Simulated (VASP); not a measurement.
**WS2 (Tungstenite) with PBE + D3(BJ): from relaxation to properties**

How well does PBE + D3(BJ) reproduce what experiment finds for WS2 (Tungstenite)? The cell is relaxed first, and properties follow on it. The steps: relaxing cell and atoms (PBE + D3(BJ)), second relaxation, single point with fields (PBE + D3(BJ)), bands along the symmetry lines (PBE + D3(BJ)), density of states (PBE + D3(BJ)), zone-centre phonons (PBE + D3(BJ)), dielectric tensor and Born charges (PBE + D3(BJ)), optical spectrum (PBE + D3(BJ)), core-level energies (PBE + D3(BJ)), bands along the symmetry lines (PBE + D3(BJ) + SOC), band structure (HSE06) and bands along the symmetry lines (TB-mBJ). The start is a cell from a database of measured crystal structures.

Program: VASP 6.6.1. Level of theory: PBE with D3(BJ); plane waves and PAW (W, S), in the first sound run; inputs show where later runs differ. Results are calculated unless marked as measured.

The experiments to compare with:

“Extraordinary room-temperature photoluminescence in WS2 monolayers” (2012, arxiv:1208.1325) quotes from earlier work for WS2, 2H (bulk): lattice constant a 3.1532 Å [literature value]; lattice constant c 12.323 Å [literature value]; Raman mode (A1g (out-of-plane)) 421 cm⁻¹ at 300 K [bulk reference value quoted for comparison, source not stated].

## (1) Starting point

Before any relaxation, the start is as follows. It takes space group P6_3/mmc (No. 194, hexagonal). The conventional cell has a = 3.153 Å, b = 3.153 Å, c = 12.323 Å, α = 90.00°, β = 90.00°, γ = 120.00°. Nearest to W lie 6 S at 2.40 Å. S has 3 W at 2.40 Å nearest. Farther neighbours and most contacts between anions are not listed.

## (2) Relaxing cell and atoms (PBE + D3(BJ))

Properties are meant for the cell that this level of theory prefers, so cell and atoms are relaxed first (ISIF = 3) until forces and stress are small; EDIFFG sets the threshold. PBE, the usual starting point, adds the gradient of the density. A dispersion term adds the long-range attraction that semilocal functionals lack. D3 with Becke-Johnson damping keeps a finite attraction at short range.

The input, INCAR:

```
SYSTEM = WS2
PREC = Accurate
ENCUT = 400
EDIFF = 1E-06
NELM = 100
ISMEAR = 0
SIGMA = 0.05
LREAL = .FALSE.
ALGO = Normal
GGA = PE
IVDW = 12
NBANDS = 24
LASPH = .TRUE.
LORBIT = 11
LWAVE = .FALSE.
LCHARG = .FALSE.
KPAR = 4
IBRION = 2
NSW = 60
ISIF = 3
EDIFFG = -0.01
```

The input, POSCAR:

```
WS2
1.0
    3.1532000000      0.0000000000      0.0000000000
   -1.5766000000      2.7307513032      0.0000000000
    0.0000000000      0.0000000000     12.3230000000
W S
2 4
Direct
    0.3333333333      0.6666666667      0.2500000000
    0.6666666667      0.3333333333      0.7500000000
    0.3333333333      0.6666666667      0.6225000000
    0.6666666667      0.3333333333      0.1225000000
    0.3333333333      0.6666666667      0.8775000000
    0.6666666667      0.3333333333      0.3775000000
```

The input, KPOINTS:

```
Automatic mesh
0
Gamma
7 7 2
0 0 0
```

Potentials, in the order of the species: W and S (PBE family, release 64).

Started as:

```console
mpirun -np 4 vasp_std
```

What it wrote:

```text
[banner, memory and clock lines left out]
running    4 mpi-ranks, on    1 nodes
 distrk:  each k-point on    1 cores,    4 groups
 distr:  one band on    1 cores,    1 groups

 POSCAR found type information on POSCAR W S
 POSCAR found :  2 types and       6 ions
 LDA part: xc-table for (Slater+PW92), standard interpolation
 POSCAR, INCAR and KPOINTS ok, starting setup
 FFT: planning ... GRIDC
 FFT: planning ... GRID_SOFT
 FFT: planning ... GRID
 WAVECAR not read
 entering main loop
       N       E                     dE             d eps       ncg     rms          rms(c)
DAV:   1     0.159872661907E+03    0.15987E+03   -0.14078E+04   768   0.108E+03
DAV:   2    -0.373731850534E+02   -0.19725E+03   -0.19066E+03  1072   0.253E+02
DAV:   3    -0.498869809092E+02   -0.12514E+02   -0.12441E+02  1040   0.629E+01
DAV:   4    -0.501397209243E+02   -0.25274E+00   -0.25228E+00  1072   0.100E+01
DAV:   5    -0.501453065687E+02   -0.55856E-02   -0.55839E-02  1064   0.128E+00    0.403E+01
DAV:   6    -0.477481680654E+02    0.23971E+01   -0.11032E+01  1136   0.164E+01    0.183E+01
DAV:   7    -0.474626656810E+02    0.28550E+00   -0.34614E+00  1040   0.106E+01    0.917E+00
DAV:   8    -0.473345746389E+02    0.12809E+00   -0.46312E-01  1080   0.432E+00    0.133E+00
DAV:   9    -0.473300483663E+02    0.45263E-02   -0.63680E-02  1056   0.140E+00    0.567E-01
DAV:  10    -0.473285565650E+02    0.14918E-02   -0.15152E-02  1080   0.698E-01    0.347E-01
DAV:  11    -0.473285390214E+02    0.17544E-04   -0.17032E-03  1072   0.249E-01    0.119E-01
DAV:  12    -0.473285617327E+02   -0.22711E-04   -0.40067E-04  1072   0.124E-01    0.516E-02
DAV:  13    -0.473285687348E+02   -0.70021E-05   -0.26219E-05  1056   0.303E-02    0.156E-02
DAV:  14    -0.473285684227E+02    0.31213E-06   -0.21403E-06   816   0.829E-03
   1 F= -.49898618E+02 E0= -.49898618E+02  d E =-.498986E+02
 curvature:   0.00 expect dE= 0.000E+00 dE for cont linesearch  0.000E+00
 trial: gam= 0.00000 g(F)=  0.802E-03 g(S)=  0.144E-02 ort = 0.000E+00 (trialstep = 0.100E+01)
 search vector abs. value=  0.224E-02
 bond charge predicted
       N       E                     dE             d eps       ncg     rms          rms(c)
DAV:   1    -0.473164363185E+02    0.12132E-01   -0.13943E-01   824   0.188E+00    0.521E-01
DAV:   2    -0.473145037630E+02    0.19326E-02   -0.60047E-03   912   0.439E-01    0.307E-01
DAV:   3    -0.473138362730E+02    0.66749E-03   -0.13498E-03   928   0.192E-01    0.695E-02
DAV:   4    -0.473138101110E+02    0.26162E-04   -0.11812E-04  1008   0.557E-02    0.473E-02
DAV:   5    -0.473138074748E+02    0.26362E-05   -0.15849E-05   928   0.270E-02    0.384E-02
DAV:   6    -0.473138150669E+02   -0.75921E-05   -0.67498E-06  1008   0.158E-02    0.110E-02
DAV:   7    -0.473138138857E+02    0.11812E-05   -0.26317E-06   672   0.763E-03    0.323E-03
DAV:   8    -0.473138138864E+02   -0.71032E-09   -0.39213E-07   504   0.346E-03
   2 F= -.49899878E+02 E0= -.49899878E+02  d E =-.126044E-02
[... from here on, the cycles between the ionic steps are left out ...]
   3 F= -.49899890E+02 E0= -.49899890E+02  d E =-.127258E-02
   4 F= -.49900653E+02 E0= -.49900653E+02  d E =-.763011E-03
   5 F= -.49902008E+02 E0= -.49902008E+02  d E =-.211821E-02
   6 F= -.49902161E+02 E0= -.49902161E+02  d E =-.227060E-02
   7 F= -.49903174E+02 E0= -.49903174E+02  d E =-.101359E-02
   8 F= -.49904834E+02 E0= -.49904834E+02  d E =-.267297E-02
   9 F= -.49904903E+02 E0= -.49904903E+02  d E =-.274193E-02
  10 F= -.49904901E+02 E0= -.49904901E+02  d E =-.273997E-02
  11 F= -.49904940E+02 E0= -.49904940E+02  d E =-.396245E-04
  12 F= -.49904944E+02 E0= -.49904944E+02  d E =-.432585E-04
 curvature:  -0.20 expect dE=-0.108E-04 dE for cont linesearch -0.311E-07
 trial: gam= 0.21753 g(F)=  0.353E-04 g(S)=  0.185E-04 ort = 0.590E-05 (trialstep = 0.538E+00)
 search vector abs. value=  0.670E-04
 bond charge predicted
       N       E                     dE             d eps       ncg     rms          rms(c)
DAV:   1    -0.472788074947E+02   -0.31655E-03   -0.90072E-04   800   0.161E-01    0.169E-02
DAV:   2    -0.472788013045E+02    0.61902E-05   -0.69634E-05   984   0.463E-02    0.102E-02
DAV:   3    -0.472787999266E+02    0.13779E-05   -0.87270E-06   960   0.202E-02    0.116E-02
DAV:   4    -0.472787995403E+02    0.38631E-06   -0.67673E-07   448   0.465E-03
  13 F= -.49904962E+02 E0= -.49904962E+02  d E =-.185788E-04
 trial-energy change:   -0.000019  1 .order   -0.000019   -0.000030   -0.000008
 step:   0.7387(harm=  0.7387)  dis= 0.00050  next Energy=   -49.904964 (dE=-0.204E-04)
 reached required accuracy - stopping structural energy minimisation
```

Wall time 41 s (4 MPI ranks of Intel Xeon 6975P-C (Granite Rapids), shared host); peak memory 0.92 GiB.

The logs omit lines about the potential files and the build; timing stands in the text.

Parts of OUTCAR (step 2):

```text
ion  position               nearest neighbor table
   1  0.333  0.667  0.250-   4 2.40   6 2.40   4 2.40   6 2.40   4 2.40   6 2.40
   2  0.667  0.333  0.750-   3 2.40   5 2.40   3 2.40   5 2.40   3 2.40   5 2.40
   3  0.333  0.667  0.623-   2 2.40   2 2.40   2 2.40
   4  0.667  0.333  0.123-   1 2.40   1 2.40   1 2.40
   5  0.333  0.667  0.877-   2 2.40   2 2.40   2 2.40
   6  0.667  0.333  0.377-   1 2.40   1 2.40   1 2.40

  LATTYP: Found a hexagonal cell.
 ALAT       =     3.1532000000
 C/A-ratio  =     3.9080933655

 Subroutine GETGRP returns: Found 24 space group operations
 (whereof 12 operations were pure point group operations)

The static configuration has the point symmetry D_3d.
 The point group associated with its full space group is D_6h.

 Found     16 irreducible k-points:

   k-points           NKPTS =     16   k-points in BZ     NKDIM =     16   number of bands    NBANDS=     24

   dimension x,y,z NGX =    24 NGY =   24 NGZ =   80
   dimension x,y,z NGXF=    48 NGYF=   48 NGZF=  160

   ENCUT  =  400.0 eV  29.40 Ry    5.42 a.u.   5.14  5.14 20.10*2*pi/ulx,y,z

   NELECT =      36.0000    total number of electrons

 k-points in reciprocal lattice and weights: Automatic mesh
   0.00000000  0.00000000  0.00000000       0.010
   0.14285714 -0.00000000  0.00000000       0.061
   0.28571429 -0.00000000  0.00000000       0.061
   0.42857143 -0.00000000  0.00000000       0.061
   0.14285714  0.14285714  0.00000000       0.061
   0.28571429  0.14285714  0.00000000       0.122
   0.42857143  0.14285714  0.00000000       0.061
   0.28571429  0.28571429  0.00000000       0.061
   0.00000000  0.00000000  0.50000000       0.010
[...]
0.42857143  0.14285714  0.50000000       0.061
   0.28571429  0.28571429  0.50000000       0.061

 Edisp (eV)   -2.62645

 average (electrostatic) potential at core
       1 -39.6503       2 -39.6503       3 -85.4695       4 -85.4695       5 -85.4695
       6 -85.4695

 E-fermi :   6.9143

 k-point     1 :       0.0000    0.0000    0.0000
  band No.  band energies     occupation
    ...
     14       4.4894      2.00000
     15       4.4894      2.00000
     16       5.2921      2.00000
     17       5.3736      2.00000
     18       6.6762      2.00000
     19       8.9636      0.00000
     20       8.9636      0.00000
     21       8.9786      0.00000
     22       8.9786      0.00000
     23       8.9797      0.00000
    ...

 k-point     2 :       0.1429   -0.0000    0.0000
  band No.  band energies     occupation
    ...
     14       4.0096      2.00000
     15       4.3942      2.00000
     16       5.3349      2.00000
     17       5.3841      2.00000
     18       5.9913      2.00000
     19       8.3885      0.00000
     20       8.6858      0.00000
     21       8.8054      0.00000
     22       8.9193      0.00000
     23       8.9758      0.00000
    ...

 k-point     3 :       0.2857   -0.0000    0.0000
  band No.  band energies     occupation
    ...
     14       4.1897      2.00000
     15       4.3115      2.00000
     16       4.5968      2.00000
     17       4.7463      2.00000
     18       5.0012      2.00000
     19       8.0624      0.00000
     20       8.4609      0.00000
     21       8.7127      0.00000
     22       9.0249      0.00000
     23       9.2259      0.00000
    ...

 Edisp (eV)   -2.62616

  Total       0.01176     0.01176     0.00573    -0.00000     0.00000     0.00000
  in kB       0.18112     0.18112     0.08830    -0.00000     0.00000     0.00000
  external pressure =        0.15 kB  Pullay stress =        0.00 kB

  energy-cutoff  :      400.00
  volume of cell :      104.02
      direct lattice vectors                 reciprocal lattice vectors
     3.148660518  0.000000000 -0.000000000     0.317595369  0.183363772 -0.000000000
    -1.574330259  2.726819996  0.000000000    -0.000000000  0.366727544 -0.000000000
     0.000000000  0.000000000 12.115090977     0.000000000 -0.000000000  0.082541683

 POSITION                                       TOTAL-FORCE (eV/Angst)
 -----------------------------------------------------------------------------------
     -0.00000      1.81788      3.02877        -0.000000      0.000000      0.000000
      1.57433      0.90894      9.08632         0.000000     -0.000000      0.000000
     -0.00000      1.81788      7.51255         0.000000      0.000000      0.003975
      1.57433      0.90894      1.45500        -0.000000     -0.000000      0.003975
     -0.00000      1.81788     10.66009         0.000000      0.000000     -0.003975
      1.57433      0.90894      4.60254        -0.000000     -0.000000     -0.003975
 -----------------------------------------------------------------------------------
    total drift:                               -0.000000      0.000000     -0.000000

  FREE ENERGIE OF THE ION-ELECTRON SYSTEM (eV)
  ---------------------------------------------------
  free  energy   TOTEN  =       -49.9049624968 eV

  energy  without entropy=      -49.9049624968  energy(sigma->0) =      -49.90496250

 reached required accuracy - stopping structural energy minimisation

 total charge
# of ion       s       p       d       tot
------------------------------------------
    1        0.571   0.723   4.276   5.570
    2        0.571   0.723   4.276   5.570
    3        1.362   2.363   0.000   3.725
    4        1.362   2.363   0.000   3.725
    5        1.362   2.363   0.000   3.725
    6        1.362   2.363   0.000   3.725
--------------------------------------------------
tot          6.588  10.898   8.552  26.038

[... 3 further parts left out ...]
```

CONTCAR:

```
WS2
   1.00000000000000
     3.1486605178548435    0.0000000000000000   -0.0000000000000000
    -1.5743302589274217    2.7268199963423267    0.0000000000000000
     0.0000000000000000    0.0000000000000000   12.1150909766290251
  W               S
     2     4
Direct
     0.3333333332999970    0.6666666667000030    0.2500000000000000
     0.6666666667000030    0.3333333332999970    0.7500000000000000
     0.3333333332999970    0.6666666667000030    0.6200982081822402
     0.6666666667000030    0.3333333332999970    0.1200982081822401
     0.3333333332999970    0.6666666667000030    0.8799017918177598
     0.6666666667000030    0.3333333332999970    0.3799017918177600
```

The gap is read on the k-mesh alone, so it is an upper bound where the band edges lie off the mesh. The data set W keeps the semicore shell frozen, which is cheaper and a little less accurate. The run keeps the 24 symmetry operations of its start, so it cannot find a distortion of lower symmetry.

Step by step:

```csv
step,energy less that of the first step (eV),largest force (eV/Å),pressure (GPa),volume (Å³)
1,0.0000,0.0645,-0.37,106.11
2,-0.0013,0.1091,0.30,105.48
3,-0.0013,0.1130,0.35,105.43
4,-0.0020,0.0871,0.27,105.33
5,-0.0034,0.0100,0.04,105.02
6,-0.0035,0.0280,-0.09,104.87
7,-0.0046,0.0231,-0.05,104.68
8,-0.0062,0.0063,0.09,104.09
9,-0.0063,0.0026,0.12,103.94
10,-0.0063,0.0014,0.13,103.91
11,-0.0063,0.0174,-0.06,104.04
12,-0.0063,0.0135,-0.02,104.01
13,-0.0063,0.0040,0.01,104.02
```

```
conventional cell, symmetrised  before   after  change
                         a (Å)   3.153   3.149  -0.1 %
                         b (Å)   3.153   3.149  -0.1 %
                         c (Å)  12.323  12.115  -1.7 %
              volume (Å³/atom)   17.68   17.34  -2.0 %
```

The atoms that moved most (Å, as changes of fractional coordinates times the final cell):

```
atom     dx     dy      dz  length
  S3  0.000  0.000  -0.029   0.029
  S5  0.000  0.000   0.029   0.029
  S6  0.000  0.000   0.029   0.029
  S4  0.000  0.000  -0.029   0.029
```

The relaxed structure:

```xyz
6
Lattice="3.1487 0.0000 0.0000 -1.5743 2.7268 0.0000 0.0000 0.0000 12.1151" Properties=species:S:1:pos:R:3 pbc="T T T"
W     0.0000    1.8179    3.0288
W     1.5743    0.9089    9.0863
S     0.0000    1.8179    7.5125
S     1.5743    0.9089    1.4550
S     0.0000    1.8179   10.6601
S     1.5743    0.9089    4.6025
```

This step gave:

```yaml
electrons: 36
bands: 24
irreducible_k_points: 16
symmetry_operations: 24
free_energy_toten: -49.90 eV
fermi_energy: 6.914 eV
pressure: 0.01502 GPa
metallic: no
valence_top_at_k: 0, 0, 0
conduction_bottom_at_k: 0.1429, 0.1429, 0
least_direct_gap_at_k: 0, 0, 0
scf_cycles_over_all_ionic_steps: 81
gap_on_the_k_mesh: 1.012 eV
least_direct_gap_on_the_k_mesh: 2.287 eV
```

It ends with a largest force of 0.004 eV/Å and a pressure of 0.02 GPa. The volume lies -2.0 % from that of the database's start, which holds the thermal and zero-point expansion of its experiment.

(Part 1 of 9 ends here.)

[Lines on the potential files, build, host, timing and source positions are cut from VASP's logs without a mark.]

[Logs are printed without paths, hosts, clocks, repeated set-up lines and the standing remarks that a program may print on its own settings, such as how far it seeks lower states.]

[Hosts, paths, dates, database ids (printed as entryN), source tags and the programs' standing remarks are cut or masked in the printed files.]

[A measured line is paired with the nearest computed mode of its activity, which favours agreement.]

[In band tables of VASP the shares of atoms and orbitals are scaled to a sum of 1 inside the atoms' spheres.]
